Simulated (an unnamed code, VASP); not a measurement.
# Hf32O63 (V_O) in two plane-wave programs

Aim: how closely do two programs agree when they are given the same cell, functional and k mesh? The cell is taken from a series of runs on this material, whose earlier steps may have relaxed, scaled, displaced or heated it; both programs get it as it stands.

Main program and level: unnamed code; plane waves, with VASP 6.6.1 beside it; PBE0 form with 10 % exact exchange.

**1. The starting structure**

The cell holds 95 atoms: 32 Hf and 63 O. Its edges and angles: a = 10.192 Å, b = 10.355 Å, c = 10.542 Å, α = 90.0°, β = 99.6°, γ = 90.0°. It derives from HfO2 (HfO2 (P2_1/c)). Nearest the centre at fractional (0.536, 0.581, 0.420): Hf25 at 2.14 Å, Hf2 at 2.14 Å, Hf32 at 2.21 Å, O90 at 2.37 Å, O46 at 2.49 Å, O85 at 2.66 Å, O39 at 2.73 Å, O55 at 2.74 Å. The cell carries charge +1.

**2. The unnamed code: single point, PBE0 form with 10 % exact exchange**

The unnamed code runs on its PAW soft_1 files.

With cell and atoms fixed, the geometry can't cause a difference; cores, projectors, grids and the points listed under the comparison can.

The input, input.yaml:

```yaml
crystal:
  checkpoint: "../qp1_M1.relax.run"
  host: checkpoint
total_charge: 1
basis:
  ecutwfc: 420
  xc_grid: 2
hamiltonian:
  xc: { preset: pbe0, exx: 0.1 }
  pseudopotentials: { kind: paw, paw: { folder: soft_1 } }
kpoints:
  mp_grid: { grid: [1, 1, 1] }
magnetization:
  spin_polarized: true
  initial_magnetization: 1
  spin_locking: { lock_magnetization: hard }
scf:
  occupations: { method: fixed }
  max_iter: 60
output:
  forces: true
  charged_corrections:
    epsilon: [[5.04, 0.0, 0.14], [0.0, 5.07, 0.0], [0.14, 0.0, 4.75]]
    static_epsilon: [[20.65, 0.0, 1.35], [0.0, 18.84, 0.0], [1.35, 0.0, 15.26]]
    defect_position: [0.535647, 0.581267, 0.420391]
  eigenvalues: true
  eigenstates: { localisation: true }
  efg: {}
checkpoint:
  read: "../qp1_M1.relax.run"
  write: "../qp1_M1.a10.run"
  compress: false
  write_wavefunctions: false
  write_every: 100000
```

Run with:

```bash
$ dft run input.yaml --threads 32 --pin off --max-ram 84787MiB --backend cuda --events-out ev --progress --plain --runs-dir out --max-vram 78GiB
```

Numbers of over 12 decimals in the logs are rounded to 6 here.

Log:

```text
Warning: checkpoint.read: hamiltonian.xc differs: saved pbesol, current {"exchange":"pbe","correlation":"pbe","exx":{"coeff":0.1,"omega":null}}; the SCF iterates under this deck's functional from the saved state
crystal.checkpoint: the structure is that of <dir>, a `relax` run, at its step 6: its result, under pbesol at a charge of 1 e; 95 atoms read, 0 with a starting moment; this deck's functional is {"exchange":"pbe","correlation":"pbe","exx":{"coeff":0.1,"omega":null}}; crystal.structure_sha256 for this input is
Hf: output.efg is read without spin–orbit coupling, which moves field gradients at and beside such atoms by some per cent and up to a factor of two; PAW files take it under magnetization.noncollinear and magnetization.spin_orbit
Engine: dft, aarch64-unknown-linux-gnu
Pseudopotentials: kind: paw
Pseudopotential: Hf, paw, valence charge 26, recommended cutoff 420 eV (normal), soft_1/Hf.paw
Pseudopotential: O, paw, valence charge 6, recommended cutoff 420 eV (normal), soft_1/O.paw
Functional definition: unnamed
  parameter a_1 = 0.1
  exchange = (1 - a_1)*pbe_x + a_1*exact_x
  correlation = pbe_c
davidson cushion auto → on  (no smearing: the cushion is to keep the highest requested band from converging to the state above it; pin scf.eigensolver.cushion to override)
[...]
Crystal: 95 atoms, lattice volume = 1096.995 Å³
Basis set: ecut = 420 eV, 21487 PW (Γ), exchange–correlation on 144×144×144 points (8 copies of the dense FFT grid, shifted against one another)
Bands: 726, of which v1, the nominal top of the filled ones, is band 605 counted from 1 (604 counted from 0)
Symmetry: 1 space group operations
Space group: P1 (ITA 1), of the structure as read, at distance tolerance 1.0e-4 Å
Magnetic group: BNS 1.1 (UNI 1), of the structure as read, at distance tolerance 1.0e-4 Å
k-points: 1
Non-local potential: Hf, projectors of the file, l = 0: 3, l = 1: 2, l = 2: 2, l = 3: 3
Non-local potential: O, projectors of the file, l = 0: 2, l = 1: 2, l = 2: 1
PAW form: soft (Blöchl's): semilocal exchange-correlation on the pseudo side does not see the compensation charge
PAW frozen core: Hf, regenerated for the run's functional, and the local potential with it (the file was generated under x = pbe(κ = 0.804, μ = 0.219515), c = pbe(β = 0.066725))
PAW frozen core: O, regenerated for the run's functional, and the local potential with it (the file was generated under x = pbe(κ = 0.804, μ = 0.219515), c = pbe(β = 0.066725))
PAW one-centre angular grid: Hf, 590 points (default); XC on 64 Gauss nodes
PAW one-centre angular grid: O, 110 points (default); XC on 64 Gauss nodes
Initial density: read from a saved state, or passed on in memory by an earlier SCF of this step, an earlier step, the calling program or the single point that the run made first
Starting moments: Σ|m| = 1 μB on 95 of 95 sites; this step starts from the density that it was given
Initial wavefunctions: pseudopotential atomic-orbital guess
[...]
Functional: x = pbe(κ = 0.804, μ = 0.219515), c = pbe(β = 0.066725), warm-up for x = 0.9 pbe(κ = 0.804, μ = 0.219515) + 0.1 exact, c = pbe(β = 0.066725)
iter 1 solved again at ethr=2.87e-4 eV; its pass at ethr=1.00e-1 eV (dr2=3.47e0 eV) is discarded
SCF iter   1: F=—  HF=-539045.484425 eV  |Δ(HF+E_count)|=         —  Δρ=9.14e-3 (↑9.14e-3 ↓9.13e-3)  dr2=2.94e0  dr2_m=8.03e-5  M=1.000 μB ∫|m|=1.036 μB  Hψ=10890  reapply=2
preconditioner: auto → none  [insulator: Δε(μ)=1.722 eV  Ē_g=18.169 eV  n_scr=410 (ndim 8)  ℏωp=37.9 eV  f_vac=0.075]
iter 2 solved again at ethr=3.63e-6 eV; its pass at ethr=2.43e-4 eV (dr2=4.39e-2 eV) is discarded
[...]
SCF iter   6: F=-539044.729208 eV  HF=-539044.729209 eV  |Δ(HF+E_count)|=   1.10e-4  Δρ=4.48e-5 (↑4.48e-5 ↓4.41e-5)  dr2=3.84e-5  dr2_m=6.82e-7  M=1.000 μB ∫|m|=1.039 μB  Hψ=3459
SCF 1 stopped early in 6 iterations: F = -539044.729208 eV  dr2 = 3.84e-5
  greatest PAW one-centre occupation: 0.999 electrons in one spin orbital (limit 2), on the Hf atom at site 75 (counted from 0), in its partial waves of l = 0
[...]
hybrid outer 1: dexx = +5.301e-2 eV, tail = 4.93e-4 eV
[...]
SCF iter   7: F=-539018.066241 eV  HF=-539018.066241 eV  |Δ(HF+E_count)|=  1.16e-10  Δρ=1.19e-7 (↑9.39e-8 ↓1.19e-7)  dr2=1.76e-10  dr2_m=3.50e-11  M=1.000 μB ∫|m|=1.044 μB sched 1.00e-12)  Hψ=3238
SCF 3 converged in 7 iterations: F = -539018.066241 eV  dr2 = 1.76e-10
  Residual-converged pass: ⟨swp⟩=3.0  Hψ=3736  notcnv=0  max |occ|·‖R‖ = 2.4e-7 eV (tolerance 2.7e-7 eV)  dr2=1.72e-10  dr2_m=3.56e-11  dr2_onsite=3.11e-11  max |Δocc| = 0.0e0
hybrid outer 2: dexx = +1.201e-6 eV, tail = 9.51e-9 eV, Δε = 3.30e-3 eV (about 3.39e-5 eV left of the loop's levels), ΔF = 9.72e-4 eV/Å (tail 1.49e-4)
this state was not tested for a lower state beside it, because the functional holds exact exchange (a hybrid, or Hartree-Fock), whose exchange loop this test does not read (fock_operator); the stability check (scf.self_checks: high) cannot read this state: a pseudopotential is PAW: the check reads norm-conserving sets alone
hybrid SCF converged: 2 outer / 14 inner (+6 warm-up), last move |dexx| = 1.20e-6 eV, tail = 9.51e-9 eV
Magnetization: 1.0000 μB (605.0000 up, 604.0000 down)
Absolute magnetization: 1.0444 μB (∫|ρ↑−ρ↓|, with the PAW one-centre terms)
Spin contamination: 0.0015 ħ² per cell (⟨S²⟩ above its minimum at these occupations)
Per-site moments (μB) at R_I (Å): [(0.000242893, 0.835114), (0.048205, 0.836050), (0.000465681, 0.838958), (5.500195784806029e-5, 0.842464), (0.00681646, 0.860989), (4.238565842160901e-5, 0.882514), (-4.231496284409999e-6, 0.880379), (0.00472714, 0.884431), (4.7129125067902895e-5, 0.84
Free energy (F): -539018.066241 eV
Frozen-core exchange: fock
Harris-Foulkes:  -539018.066241 eV  (|F-HF|=2.33e-10)
Internal energy: -539018.066241 eV  (E = F + TS)
E sigma→0 (E₀):  -539018.066241 eV
Fermi energy:    15.109783 (↑ 15.109783, ↓ 12.493068) eV
--- Per-component energies (eV) ---
  E_band       = -2694.433261
  E_kinetic    = 23604.992991
  E_local      = -236409.799145  (includes V_loc(G=0)·N_el)
  E_nonlocal   = 5151.311378
  E_hartree    = 112426.209883
  E_xc         = -11828.364677
  E_vxc        = -12625.693827  (∫ρ·V_xc dr)
  E_exx        = -2168.340731  (= α·E_x^exact, valence–valence)
  E_paw        = -255516.706321  (= ΣΔE_a)
  E_vpaw       = -2931.037089  (= ΣTr[D̂ρ^β])
  E_aug_tail   = 0.050984  (compensation charges beyond the density's cutoff)
  E_ewald      = -174291.452854
  E_core_change = 14.032248  (= ΣΔE_core)
  E_smearing   = -0.000000  (= −TS)
  E_closure    = 0.000004  (closes the sum)
  E_deformation_potential = 22.315296  (in the stress; not in F)
  Σ components = -539018.066241   (vs F -539018.066241, Δ=-1.16e-10)
--- Forces (eV/Å), atoms counted from 1 ---
  atom   1  Hf    -0.06272915     0.04757871    -0.01391959
  atom   2  Hf     0.16267438     0.14566564    -0.00253422
  atom   3  Hf     0.06377012    -0.05213640     0.00162965
  atom   4  Hf    -0.06228096    -0.05512550    -0.01283463
  atom   5  O     -0.04089531    -0.00457540     0.00700145
  atom   6  O      0.04567249     0.00485495    -0.00425185
  [... 89 more lines of this table ...]
  max |Σ_I F_I| component: 2.42e-5 eV/Å
--- PAW observables at the nuclei: V_zz in 10²¹ V/m², potentials from the cell's mean, atoms counted from 1 ---
  atom   1  Hf V_zz =   +11.776142   η = 0.1571   by run symmetry: allowed
            electrostatic potential = -14184.943224 V   contact ρ = 8667164.031809 e/Å³   contact ρ_s (e/Å³): all electrons -0.017062, valence -0.016741
  atom   2  Hf V_zz =   +32.463524   η = 0.4206   by run symmetry: allowed
            electrostatic potential = -14184.752779 V   contact ρ = 8667165.091313 e/Å³   contact ρ_s (e/Å³): all electrons +5.054576, valence +5.042596
  atom   3  Hf V_zz =   +13.623088   η = 0.0764   by run symmetry: allowed
            electrostatic potential = -14184.913535 V   contact ρ = 8667161.907305 e/Å³   contact ρ_s (e/Å³): all electrons +0.109905, valence +0.109838
  [... 184 more lines of this table ...]
--- Charged-cell corrections in eV (Makov–Payne, q = +1.000 e, ε = [[5.040, 0.000, 0.140], [0.000, 5.070, 0.000], [0.140, 0.000, 4.750]] of the electrons, [[20.650, 0.000, 1.350], [0.000, 18.840, 0.000], [1.350, 0.000, 15.260]] with the ions) ---
  F (periodic)     = -539018.066241  (uncorrected; the corrections below are reported, never added to it)
  E_corr1          = +0.400503  (monopole, q²α_M/2ε̄L, of the cell on which ε is isotropic)
  F Makov-Payne    = n/a  (the rows are of the electrons' constant alone; dft place-levels tells what screens the charge)
  no potential alignment in this run, which stands beside a crystal: run the host's input off dft write-host-input, and read the two finished runs by dft place-levels (neither reads a slab, a wire or a sheet, whose cell leaves a vacuum)
--- Band table (eV) ---
  k-point 0 ↑: bands = ["-49.1001", "-49.0296", "-48.9602", "-48.9472", "-48.9186", "-48.9027", "-48.9017", "-48.8926", "-48.8841", "-48.8818", "-48.8792", "-48.8768", "-48.8765", "-48.8699", "-48.869
  k-point 0 ↓: bands = ["-49.0585", "-48.9697", "-48.9582", "-48.9442", "-48.9032", "-48.9009", "-48.8915", "-48.8834", "-48.8807", "-48.8786", "-48.8770", "-48.8754", "-48.8710", "-48.8694", "-48.868
```

Run time: 29 s. Hardware: 1 × NVIDIA GB200 (shared by up to 2 runs) with 32 threads of Arm Neoverse V2, shared host; peak memory 3.1 GiB.

Reading the cycles: dr2 is the Hartree energy of the density residual (eV), the measure of convergence; HF is the Harris–Foulkes estimate of the energy, which meets the free energy F at convergence.

**3. VASP: single point, PBE0 form with 10 % exact exchange**

The same cell, functional and mesh now go to VASP, with its own data sets.

Lines of VASP's logs that name or quote its potential files are left out.

The run reads the wave functions of an earlier VASP run, which isn't shown here.

The input, INCAR:

```
SYSTEM = Hf32O63
PREC = Accurate
ENCUT = 520
EDIFF = 1E-06
NELM = 100
ISMEAR = 0
SIGMA = 0.01
LREAL = Auto
ALGO = Normal
LHFCALC = .TRUE.
AEXX = 0.1
GGA = PE
LASPH = .TRUE.
NELECT = 697
NBANDS = 415
ISPIN = 2
MAGMOM = 0 0.05 0 0 0 0 0 -0 0 0 0 0 0 0 -0 0 0 -0 0 0 0 0 0 0 0.03 0 0 0 0 0 0 0.04 0.01 0 -0 0 0 0 0 -0 0 0 0 0 0 0.01 0 0 0 0 0 0 -0 -0 0.01 -0 0 0 0 -0 0 0 -0 -0 0 0 -0 0 -0 0 0 -0 0 0 0 0.01 -0 0 0 0 -0 -0 -0 0.01 0.02 0 0 0 0 0.02 0 0.01 0 0 0
LMAXMIX = 4
PRECFOCK = Fast
LORBIT = 11
LWAVE = .FALSE.
LCHARG = .FALSE.
ISIF = 2
NUPDOWN = 1
```

The input, POSCAR:

```
Hf32O63
1.0
   10.1921241429      0.0000000000     -0.0032967114
    0.0000000000     10.3550610872      0.0000000000
   -1.7563542387      0.0000000000     10.3946742571
Hf O
32 63
Direct
    0.1376600000      0.2264500000      0.3533700000
    0.3526900000      0.4749800000      0.3946100000
    0.3619800000      0.2719300000      0.1451100000
[... 3 atom lines left out ...]
    0.3622700000      0.2724300000      0.6454500000
[... 1 atom line left out ...]
    0.1382100000      0.7292200000      0.3546300000
    0.3619900000      0.9786700000      0.3967400000
    0.3611900000      0.7699100000      0.1471900000
    0.1388700000      0.5212800000      0.1035200000
[... 2 atom lines left out ...]
    0.3624500000      0.7715000000      0.6453800000
    0.1371300000      0.5228900000      0.6049900000
    0.6386700000      0.2290900000      0.3538200000
    0.8611200000      0.4776900000      0.3949600000
[... 4 atom lines left out ...]
    0.8628900000      0.2709600000      0.6462500000
    0.6386200000      0.0227900000      0.6042500000
    0.6436600000      0.7358300000      0.3507900000
[... 2 atom lines left out ...]
    0.6390700000      0.5206000000      0.1039100000
    0.6393400000      0.7293900000      0.8538000000
[... 1 atom line left out ...]
    0.8602600000      0.7726400000      0.6460800000
    0.6414600000      0.5173000000      0.6099800000
    0.2226700000      0.3706800000      0.4891400000
[... 2 atom lines left out ...]
    0.2224400000      0.3775700000      0.2398500000
[... 1 atom line left out ...]
    0.4659600000      0.4160800000      0.0761800000
    0.4676100000      0.3401300000      0.3270300000
[... 6 atom lines left out ...]
    0.4650200000      0.4216800000      0.5728700000
[... 2 atom lines left out ...]
    0.2239200000      0.8707300000      0.4904800000
    0.2770100000      0.6193400000      0.2613800000
    0.2771200000      0.6293300000      0.0105700000
    0.2256300000      0.8784900000      0.2404000000
[... 1 atom line left out ...]
    0.4664000000      0.9146600000      0.0803200000
    0.4646600000      0.8255400000      0.3350300000
[... 2 atom lines left out ...]
    0.2753900000      0.6221000000      0.7595900000
    0.2765500000      0.6282000000      0.5094100000
[... 2 atom lines left out ...]
    0.4645300000      0.9203000000      0.5803300000
[... 2 atom lines left out ...]
    0.7219700000      0.3724500000      0.4901300000
[... 2 atom lines left out ...]
    0.7241800000      0.3786200000      0.2397200000
[... 7 atom lines left out ...]
    0.7248000000      0.3787200000      0.7414600000
    0.5362100000      0.1704200000      0.6702100000
    0.9621300000      0.4209100000      0.5796700000
[... 2 atom lines left out ...]
    0.7250400000      0.8736000000      0.4902400000
    0.7777800000      0.6212500000      0.2595900000
[... 1 atom line left out ...]
    0.7225300000      0.8774300000      0.2406400000
    0.5329900000      0.6604200000      0.1801500000
[... 3 atom lines left out ...]
    0.7776200000      0.6207900000      0.7603700000
    0.7601400000      0.6295400000      0.5053700000
    0.7234400000      0.8796200000      0.7396500000
    0.5361100000      0.6673800000      0.6669500000
[... 2 atom lines left out ...]
    0.5350900000      0.5844600000      0.9221600000
```

The input, KPOINTS:

```
Automatic mesh
0
Gamma
1 1 1
0 0 0
```

Potentials, in the order of the species: Hf_pv and O (PBE family, release 64).

Run with:

```bash
$ export OMP_NUM_THREADS=3
$ mpirun -np 1 vasp_gam
```

Log:

```text
[banner, memory and clock lines left out]
running    1 mpi-ranks, on    1 nodes
[...]
Offloading initialized ...    1 GPUs detected
[...]
LDA part: xc-table for (Slater+PW92), standard interpolation
 found WAVECAR, reading the header
 POSCAR, INCAR and KPOINTS ok, starting setup
[...]
reading WAVECAR
 the WAVECAR file was read successfully
 initial charge from wavefunction
 entering main loop
       N       E                     dE             d eps       ncg     rms          rms(c)
DAV:   1    -0.107423793304E+04   -0.10742E+04   -0.43529E+00  1816   0.377E+00    0.627E+00
DAV:   2    -0.107418101024E+04    0.56923E-01   -0.25766E-01  1864   0.950E-01    0.339E+00
DAV:   3    -0.107416181924E+04    0.19191E-01   -0.91733E-02  1872   0.450E-01    0.280E+00
DAV:   4    -0.107415858500E+04    0.32342E-02   -0.95544E-03  1928   0.181E-01    0.189E+00
[...]
DAV:  12    -0.107415752922E+04   -0.19982E-05   -0.24194E-07  1024   0.955E-04    0.371E-02
DAV:  13    -0.107415753043E+04   -0.12061E-05   -0.10576E-07  1016   0.683E-04    0.221E-02
DAV:  14    -0.107415753114E+04   -0.71022E-06   -0.51608E-08  1008   0.466E-04
   1 F= -.10741575E+04 E0= -.10741575E+04  d E =-.136675E-12  mag=     1.0000
```

OUTCAR, selected parts (step 3):

```text
  FREE ENERGIE OF THE ION-ELECTRON SYSTEM (eV)
  ---------------------------------------------------
  free  energy   TOTEN  =     -1074.1575311406 eV

  energy  without entropy=    -1074.1575311406  energy(sigma->0) =    -1074.15753114

 magnetization (x)
# of ion       s       p       d       tot
------------------------------------------
    1       -0.000   0.000   0.001   0.001
    2        0.013   0.036   0.102   0.151
    3        0.000   0.000   0.001   0.001
    4        0.000  -0.000   0.000   0.000
    5        0.000  -0.000   0.000   0.000
    6        0.000   0.000  -0.000   0.000
    7        0.001   0.001   0.005   0.007
    8       -0.000   0.000  -0.000  -0.000
    9        0.000   0.000   0.001   0.001
   10        0.000   0.000   0.003   0.003
   11        0.000   0.000   0.001   0.002
   12        0.000   0.000   0.000   0.001
   13        0.000   0.000   0.000   0.000
[...]
--------------------------------------------------
tot          0.047   0.174   0.287   0.508
```

The run ends at a pressure of 0.06 GPa, with forces up to 0.17 eV/Å.

**4. Comparison**

Known differences besides the potentials themselves: exact exchange at q = 0 is treated differently, which shows on coarse meshes; VASP keeps PBE cores, the unnamed code makes them for the functional; fixed occupations in the unnamed code, narrow Gaussian smearing in VASP; the cutoff is 420 eV in the unnamed code and 520 eV in VASP (PREC = Accurate, projectors in real space); VASP takes a coarser grid for exact exchange (PRECFOCK = Fast); site moments are counted in spheres of each program's own size. Total energies have different zeros and are not compared.

Both answers:

```tsv
quantity	unnamed code	VASP	difference
total moment, fixed by the input (μB)	1.00	1.00	0.00
moment on Hf2 (μB)	0.05	0.15	-0.10
moment on Hf32 (μB)	0.04	0.12	-0.08
moment on Hf25 (μB)	0.03	0.10	-0.07
```

Forces on 7 of the 95 atoms, those with the largest forces and the largest differences (eV/Å; atoms numbered as in POSCAR):

```tsv
atom	unnamed code x, y, z	VASP x, y, z
Hf2	0.163, 0.146, -0.003	0.066, 0.023, 0.026
Hf4	-0.062, -0.055, -0.013	-0.126, -0.024, -0.080
Hf12	-0.068, -0.046, -0.022	-0.134, -0.017, -0.090
Hf23	0.069, -0.068, 0.020	0.132, -0.043, 0.092
Hf25	-0.147, -0.039, 0.027	-0.097, 0.057, -0.082
Hf28	-0.070, -0.054, -0.009	-0.130, -0.042, -0.071
Hf31	0.059, -0.035, 0.009	0.125, 0.025, 0.099
```

The forces differ by 41 meV/Å r.m.s., which is 81.8 % of the r.m.s. force of 0.050 eV/Å (both taken over all components). The cell carries a charge of +1 e against a uniform background, so its pressure also hangs on how the neutralising background is counted, and in a defect's cell a gap may be the spacing between its levels. The total moments and the pattern agree; the site moments differ because the programs count them in spheres of different size.

**5. Summary of results**

- r.m.s. force difference (single point, PBE0 form with 10 % exact exchange): 41 meV/Å

**Reading.** The r.m.s. force difference is 41 meV/Å (single point, PBE0 form with 10 % exact exchange), beyond the 12 meV/Å picked in this series as the mark of a large difference. The data sets hold unlike numbers of valence electrons (1209 in the unnamed code and 697 in VASP), so part of the differences may come from the potentials. What causes the difference of the single point, PBE0 form with 10 % exact exchange pair stays open here. Such differences can come from data sets, numerical settings and the points named under the comparisons, not from the functional's error against experiment.

[Lines on the potential files, build, host, timing and source positions are cut from VASP's logs without a mark.]

[Logs are printed without paths, hosts, clocks, repeated set-up lines and the standing remarks that a program may print on its own settings, such as how far it seeks lower states.]

[Hosts, paths, dates, database ids (printed as entryN), source tags and the programs' standing remarks are cut or masked in the printed files.]

[VASP runs that did not converge can be left out without a line of their own.]
